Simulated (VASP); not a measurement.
# A VASP study of GaS (PBEsol + D3(BJ)): structure first, properties next, part 6 of 7

How well does PBEsol + D3(BJ) reproduce what experiment finds for GaS? The cell is relaxed first, and properties follow on it. The start is a cell from a database of measured crystal structures.

VASP 6.6.1, plane waves and PAW; the level of theory is named at each step.

Still holding for the runs below: Spin-orbit coupling is off here; it would split degenerate levels.

So far, least gap on mesh and path (eV): step 5 (band structure (PBEsol + D3(BJ)), PBEsol with D3(BJ)) 1.28; step 9 (band structure (PBEsol + D3(BJ) + SOC)) 1.28. The relaxed cell has a = 3.532, c = 14.994 Å (conventional setting).

## 10. Starting orbitals for the hybrid

This step: PBEsol; plane waves and PAW (Ga_d, S) (VASP 6.6.1).

A hybrid converges badly from random orbitals, so a cheap semilocal run writes a WAVECAR on the same mesh first.

Contents of INCAR:

```
SYSTEM = GaS
PREC = Accurate
ENCUT = 400
EDIFF = 1E-05
NELM = 100
ISMEAR = 0
SIGMA = 0.05
LREAL = .FALSE.
ALGO = Normal
GGA = PS
NBANDS = 47
LORBIT = 11
LWAVE = .TRUE.
LCHARG = .FALSE.
KPAR = 2
NCORE = 2
```

Contents of POSCAR:

```
GaS
1.0
    3.5318761398      0.0000000000      0.0000000000
   -1.7659380699      3.0586944601      0.0000000000
    0.0000000000      0.0000000000     14.9942721555
Ga S
4 4
Direct
    0.3333333333      0.6666666667      0.1694662633
    0.6666666667      0.3333333333      0.6694662633
    0.3333333333      0.6666666667      0.3305337367
    0.6666666667      0.3333333333      0.8305337367
    0.3333333333      0.6666666667      0.5967427434
    0.6666666667      0.3333333333      0.0967427434
    0.3333333333      0.6666666667      0.9032572566
    0.6666666667      0.3333333333      0.4032572566
```

Contents of KPOINTS:

```
Automatic mesh
0
Gamma
5 5 1
0 0 0
```

The projector-augmented-wave data sets are Ga_d and S (PBE family, release 64).

Command:

```
$ mpirun -np 4 vasp_std
```

Log:

```text
[... set-up lines as in an earlier step ...]
 entering main loop
       N       E                     dE             d eps       ncg     rms          rms(c)
DAV:   1     0.695970156846E+03    0.69597E+03   -0.30103E+04   507   0.207E+03
DAV:   2     0.854206679658E+02   -0.61055E+03   -0.58624E+03   502   0.581E+02
DAV:   3    -0.285716173109E+02   -0.11399E+03   -0.11029E+03   573   0.173E+02
DAV:   4    -0.367042181116E+02   -0.81326E+01   -0.80695E+01   596   0.490E+01
DAV:   5    -0.369968978341E+02   -0.29268E+00   -0.29236E+00   632   0.904E+00    0.136E+01
DAV:   6    -0.361349923298E+02    0.86191E+00   -0.14784E+00   700   0.191E+01    0.865E+00
DAV:   7    -0.360353316819E+02    0.99661E-01   -0.12324E+00   576   0.610E+00    0.116E+00
DAV:   8    -0.360241068145E+02    0.11225E-01   -0.24847E-01   628   0.491E+00    0.149E+00
DAV:   9    -0.360247709297E+02   -0.66412E-03   -0.20204E-02   569   0.976E-01    0.251E-01
DAV:  10    -0.360238750942E+02    0.89584E-03   -0.32102E-03   684   0.429E-01    0.293E-01
DAV:  11    -0.360240540075E+02   -0.17891E-03   -0.25334E-03   553   0.242E-01    0.753E-02
DAV:  12    -0.360240047860E+02    0.49221E-04   -0.27834E-04   556   0.127E-01    0.267E-02
DAV:  13    -0.360240169972E+02   -0.12211E-04   -0.79491E-05   503   0.473E-02    0.227E-02
DAV:  14    -0.360240136108E+02    0.33864E-05   -0.19705E-05   412   0.314E-02
   1 F= -.36024014E+02 E0= -.36024014E+02  d E =-.235284E-15
 writing wavefunctions
```

It took 8.8 s on 4 MPI ranks of Intel Xeon 6975P-C (Granite Rapids), shared host; peak memory 0.64 GiB; 32 s of CPU time.

OUTCAR, selected parts (step 10):

```text
   k-points           NKPTS =      5   k-points in BZ     NKDIM =      5   number of bands    NBANDS=     47

   NELECT =      76.0000    total number of electrons

 E-fermi :   4.8621

 k-point     1 :       0.0000    0.0000    0.0000
  band No.  band energies     occupation
    ...
     34       3.0229      2.00000
     35       3.0229      2.00000
     36       3.1277      2.00000
     37       3.1277      2.00000
     38       4.5919      2.00000
     39       6.3419      0.00000
     40       7.0907      0.00000
     41       7.3741      0.00000
     42       7.6848      0.00000
     43       9.1092      0.00000
    ...

  Total        2.1149630      2.1149630      2.1910485      0.0000000      0.0000000      0.0000000
  in kB       20.9192644     20.9192644     21.6718322      0.0000000      0.0000000      0.0000000
  external PRESSURE =      21.1701203 kB  Pullay stress =       0.0000000 kB

 POSITION                                       TOTAL-FORCE (eV/Angst)
 -----------------------------------------------------------------------------------
     -0.00000      2.03913      2.54102         0.000000      0.000000      0.015526
      1.76594      1.01956     10.03816        -0.000000      0.000000      0.015526
     -0.00000      2.03913      4.95611         0.000000      0.000000     -0.015526
      1.76594      1.01956     12.45325        -0.000000      0.000000     -0.015526
     -0.00000      2.03913      8.94772        -0.000000     -0.000000      0.013227
      1.76594      1.01956      1.45059         0.000000     -0.000000      0.013227
     -0.00000      2.03913     13.54369        -0.000000     -0.000000     -0.013227
      1.76594      1.01956      6.04655         0.000000      0.000000     -0.013227
 -----------------------------------------------------------------------------------
    total drift:                               -0.000000      0.000000      0.000000

  FREE ENERGIE OF THE ION-ELECTRON SYSTEM (eV)
  ---------------------------------------------------
  free  energy   TOTEN  =       -36.0240136108 eV

  energy  without entropy=      -36.0240136108  energy(sigma->0) =      -36.02401361

[... 8 parts as in an earlier step ...]

[... 7 further parts left out ...]
```

At this level the cell is under a pressure of 2.1 GPa, so at these settings it is away from equilibrium.

Numbers from this step:

```
SCF cycles                     : 14
bands                          : 47
free energy (TOTEN)            : -36.02 eV
Fermi energy                   : 4.862 eV
pressure                       : 2.117 GPa
conduction bottom at k         : 0.4, 0, 0
gap on the k-mesh              : 1.332 eV
least direct gap on the k-mesh : 1.75 eV
```

## 11. Band structure (HSE06)

This step: HSE06; plane waves and PAW (Ga_d, S) (VASP 6.6.1).

HSE06 mixes in a quarter of exact exchange at short range, at far higher cost; in semiconductors this cures much of the gap error, while metals seldom gain.

Contents of INCAR:

```
SYSTEM = GaS
PREC = Accurate
ENCUT = 400
EDIFF = 1E-06
NELM = 100
ISMEAR = 0
SIGMA = 0.05
LREAL = .FALSE.
ALGO = Normal
LHFCALC = .TRUE.
AEXX = 0.25
GGA = PE
HFSCREEN = 0.2
LASPH = .TRUE.
NBANDS = 47
PRECFOCK = Fast
LORBIT = 11
LWAVE = .FALSE.
LCHARG = .FALSE.
KPAR = 2
```

POSCAR is that of step 10.

KPOINTS is that of step 10.

Contents of KPOINTS_OPT:

```
Line mode
6
Line-mode
Reciprocal
  0.00000000   0.00000000   0.00000000 GAMMA
  0.50000000   0.00000000   0.00000000 M

  0.50000000   0.00000000   0.00000000 M
  0.33333333   0.33333333   0.00000000 K

  0.33333333   0.33333333   0.00000000 K
  0.00000000   0.00000000   0.00000000 GAMMA

  0.00000000   0.00000000   0.00000000 GAMMA
  0.00000000   0.00000000   0.50000000 A

  0.00000000   0.00000000   0.50000000 A
  0.50000000   0.00000000   0.50000000 L

  0.50000000   0.00000000   0.50000000 L
  0.33333333   0.33333333   0.50000000 H

  0.33333333   0.33333333   0.50000000 H
  0.00000000   0.00000000   0.50000000 A

  0.50000000   0.00000000   0.50000000 L
  0.50000000   0.00000000   0.00000000 M

  0.33333333   0.33333333   0.00000000 K
  0.33333333   0.33333333   0.50000000 H
```

The run starts from files that an earlier step left in the folder.

Command:

```
$ mpirun -np 4 vasp_std
```

Log:

```text
[banner, memory and clock lines left out]
running    4 mpi-ranks, on    1 nodes
 distrk:  each k-point on    2 cores,    2 groups
 distr:  one band on    1 cores,    2 groups

 POSCAR found type information on POSCAR GaS
 POSCAR found :  2 types and       8 ions
 LDA part: xc-table for (Slater+PW92), standard interpolation
 [... a notice as in an earlier step ...]

 found WAVECAR, reading the header
  number of bands has changed, file:    47 present:    48
  trying to continue reading WAVECAR, but it might fail
 POSCAR, INCAR and KPOINTS ok, starting setup
 FFT: planning ... GRIDC
 FFT: planning ... GRID_SOFT
 FFT: planning ... GRID
 reading WAVECAR
 random initialization beyond band           47
 the WAVECAR file was read successfully
 initial charge from wavefunction
 entering main loop
       N       E                     dE             d eps       ncg     rms          rms(c)
DAV:   1    -0.400170974239E+02   -0.40017E+02   -0.31569E+00   640   0.285E+01    0.246E+00
DAV:   3    -0.399856130247E+02    0.14898E-01   -0.68519E-02   640   0.216E+00    0.208E+00
DAV:   4    -0.399853449385E+02    0.26809E-03   -0.15910E-02   632   0.815E-01    0.134E+00
DAV:   5    -0.399850542489E+02    0.29069E-03   -0.11290E-03   632   0.296E-01    0.804E-01
DAV:   6    -0.399848472135E+02    0.20704E-03   -0.34228E-04   632   0.161E-01    0.464E-01
DAV:   7    -0.399848027831E+02    0.44430E-04   -0.17243E-04   576   0.104E-01    0.244E-01
DAV:   8    -0.399847890972E+02    0.13686E-04   -0.29577E-05   640   0.626E-02    0.134E-01
DAV:   9    -0.399847830098E+02    0.60874E-05   -0.64719E-06   560   0.348E-02    0.750E-02
DAV:  10    -0.399847808406E+02    0.21692E-05   -0.28861E-06   496   0.201E-02    0.425E-02
DAV:  11    -0.399847799932E+02    0.84741E-06   -0.11130E-06   344   0.143E-02
   1 F= -.39984780E+02 E0= -.39984780E+02  d E =-.738543E-17
 Start KPOINTS_OPT (optional k-point list driver)
k-point batch [1-5\54]
       N       E                     dE             ncg
DAV:   1     0.131082179605E+04   -0.28744E+04      520
DAV:   2    -0.225761504794E+04   -0.35684E+04      512
DAV:   3    -0.294325274878E+04   -0.68564E+03      560
DAV:   4    -0.300775352900E+04   -0.64501E+02      600
DAV:   5    -0.301058184873E+04   -0.28283E+01      672
DAV:   6    -0.301070363397E+04   -0.12179E+00      712
DAV:   7    -0.301070605789E+04   -0.24239E-02      680
DAV:   8    -0.301070611553E+04   -0.57633E-04      648
DAV:   9    -0.301070611733E+04   -0.18074E-05      464
DAV:  10    -0.301070611744E+04   -0.10224E-06      384
[...]
k-point batch [51-54\54]
       N       E                     dE             ncg
DAV:   1     0.322728372624E+04   -0.90899E+04      432
DAV:   2     0.483821071424E+03   -0.27435E+04      400
DAV:   3    -0.725611401960E+01   -0.49108E+03      424
DAV:   4    -0.490358637300E+02   -0.41780E+02      520
DAV:   5    -0.505112391618E+02   -0.14754E+01      528
DAV:   6    -0.505452723866E+02   -0.34033E-01      568
DAV:   7    -0.505461618878E+02   -0.88950E-03      544
DAV:   8    -0.505461847842E+02   -0.22896E-04      504
DAV:   9    -0.505461853606E+02   -0.57643E-06      352
```

It took 37 min on 4 MPI ranks; peak memory 1.3 GiB; 2.5 h of CPU time.

OUTCAR, selected parts (step 11):

```text
   k-points           NKPTS =      5   k-points in BZ     NKDIM =     25   number of bands    NBANDS=     48

   NELECT =      76.0000    total number of electrons

  exchange ACFDT corr.  =         0.00000000  see jH, gK, PRB 81, 115126

 E-fermi :   4.4480

 k-point     1 :       0.0000    0.0000    0.0000
  band No.  band energies     occupation
    ...
     34       2.4637      2.00000
     35       2.4637      2.00000
     36       2.5755      2.00000
     37       2.5755      2.00000
     38       4.1623      2.00000
     39       7.0805      0.00000
     40       7.8093      0.00000
     41       8.0863      0.00000
     42       8.4132      0.00000
     43       9.8040      0.00000
    ...

 POSITION                                       TOTAL-FORCE (eV/Angst)
 -----------------------------------------------------------------------------------
     -0.00000      2.03913      2.54102         0.000000      0.000000     -0.217391
      1.76594      1.01956     10.03816        -0.000000      0.000000     -0.217391
     -0.00000      2.03913      4.95611         0.000000     -0.000000      0.217391
      1.76594      1.01956     12.45325        -0.000000     -0.000000      0.217391
     -0.00000      2.03913      8.94772         0.000000      0.000000      0.180291
      1.76594      1.01956      1.45059        -0.000000     -0.000000      0.180291
     -0.00000      2.03913     13.54369         0.000000      0.000000     -0.180291
      1.76594      1.01956      6.04655        -0.000000     -0.000000     -0.180291
 -----------------------------------------------------------------------------------
    total drift:                                0.000004     -0.000003     -0.000005

  FREE ENERGIE OF THE ION-ELECTRON SYSTEM (eV)
  ---------------------------------------------------
  free  energy   TOTEN  =       -39.9847799932 eV

  energy  without entropy=      -39.9847799932  energy(sigma->0) =      -39.98477999

[... 8 parts as in an earlier step ...]

[... 7 further parts left out ...]
```

The k-mesh is coarse for exact exchange; levels may shift by about 0.1 eV on a finer one.

Numbers from this step:

| Quantity | Value |
| --- | --- |
| SCF cycles | 11 |
| bands | 48 |
| free energy (TOTEN) | -39.98 eV |
| Fermi energy | 4.448 eV |
| least gap on mesh and path | 2.111 eV |
| least direct gap on mesh and path | 2.918 eV |
| conduction bottom at k | 0.5, 0, 0 |

The electronic bands at the labelled points (eV, zero at the valence-band top; v1 is the highest filled band, c1 the lowest empty one):

```
          point     v4     v3     v2     v1    c1    c2    c3    c4
              Γ  -1.70  -1.59  -1.59   0.00  2.92  3.65  3.92  4.25
0.40 of the way  -2.28  -2.11  -1.33  -0.45  3.60  4.05  4.13  4.22
              M  -2.91  -2.78  -2.67  -1.90  2.11  2.58  2.78  3.50
0.40 of the way  -3.31  -2.66  -2.61  -1.88  2.67  2.92  3.26  4.22
              K  -2.85  -2.85  -2.25  -2.25  2.13  2.85  4.42  4.42
0.40 of the way  -3.51  -2.54  -1.45  -1.25  3.38  3.74  4.16  4.55
              Γ  -1.70  -1.59  -1.59   0.00  2.92  3.65  3.92  4.25
0.60 of the way  -1.60  -1.60  -1.36  -0.35  3.14  3.56  3.97  4.16
              A  -1.63  -1.63  -0.84  -0.84  3.38  3.38  4.05  4.05
0.40 of the way  -2.17  -2.17  -0.78  -0.78  3.75  3.75  4.21  4.21
              L  -2.99  -2.99  -2.26  -2.26  2.41  2.41  3.04  3.04
0.40 of the way  -2.92  -2.92  -2.18  -2.18  2.79  2.79  3.66  3.66
              H  -3.12  -3.12  -2.10  -2.10  2.44  2.44  4.13  4.13
0.60 of the way  -2.57  -2.57  -0.83  -0.83  4.08  4.08  4.54  4.54
              A  -1.63  -1.63  -0.84  -0.84  3.38  3.38  4.05  4.05
      jump to L  -2.99  -2.99  -2.26  -2.26  2.41  2.41  3.04  3.04
0.40 of the way  -2.94  -2.89  -2.49  -2.04  2.22  2.62  2.78  3.30
              M  -2.91  -2.78  -2.67  -1.90  2.11  2.58  2.78  3.50
      jump to K  -2.85  -2.85  -2.25  -2.25  2.13  2.85  4.42  4.42
0.40 of the way  -2.95  -2.95  -2.19  -2.19  2.19  2.76  4.30  4.30
              H  -3.12  -3.12  -2.10  -2.10  2.44  2.44  4.13  4.13
```

Of the projections kept (Ga, S), the largest for each band there; the rest of the weight can lie on other orbitals:

```
point      v4      v3       v2       v1       c1       c2       c3       c4
    Γ  S 0.81  S 0.82   S 0.82   S 0.71  Ga 0.54  Ga 0.51  Ga 0.68  Ga 0.69
    M  S 0.75  S 0.83  Ga 0.61  Ga 0.56  Ga 0.57  Ga 0.76  Ga 0.57  Ga 0.70
    K  S 0.84  S 0.84  Ga 0.67  Ga 0.67  Ga 0.65  Ga 0.54  Ga 0.70  Ga 0.70
    Γ  S 0.81  S 0.82   S 0.82   S 0.71  Ga 0.54  Ga 0.51  Ga 0.68  Ga 0.69
    A  S 0.82  S 0.82   S 0.67   S 0.67  Ga 0.50  Ga 0.50  Ga 0.69  Ga 0.69
    L  S 0.74  S 0.74  Ga 0.58  Ga 0.58  Ga 0.58  Ga 0.58  Ga 0.72  Ga 0.72
```

Force by atom:

```
atom  x (eV/Å)  y (eV/Å)  z (eV/Å)   size
 Ga1     0.000     0.000    -0.217  0.217
 Ga2     0.000     0.000    -0.217  0.217
 Ga3     0.000     0.000     0.217  0.217
 Ga4     0.000     0.000     0.217  0.217
  S5     0.000     0.000     0.180  0.180
  S6     0.000     0.000     0.180  0.180
  S7     0.000     0.000    -0.180  0.180
  S8     0.000     0.000    -0.180  0.180
```

The gap moves by +0.83 eV against PBEsol with D3(BJ), which ran on another mesh.

(Part 6 of 7 ends here.)

[Lines on the potential files, build, host, timing and source positions are cut from VASP's logs without a mark.]

[Logs are printed without paths, hosts, clocks, repeated set-up lines and the standing remarks that a program may print on its own settings, such as how far it seeks lower states.]

[Hosts, paths, dates, database ids (printed as entryN), source tags and the programs' standing remarks are cut or masked in the printed files.]

[A measured line is paired with the nearest computed mode of its activity, which favours agreement.]

[In band tables of VASP the shares of atoms and orbitals are scaled to a sum of 1 inside the atoms' spheres.]
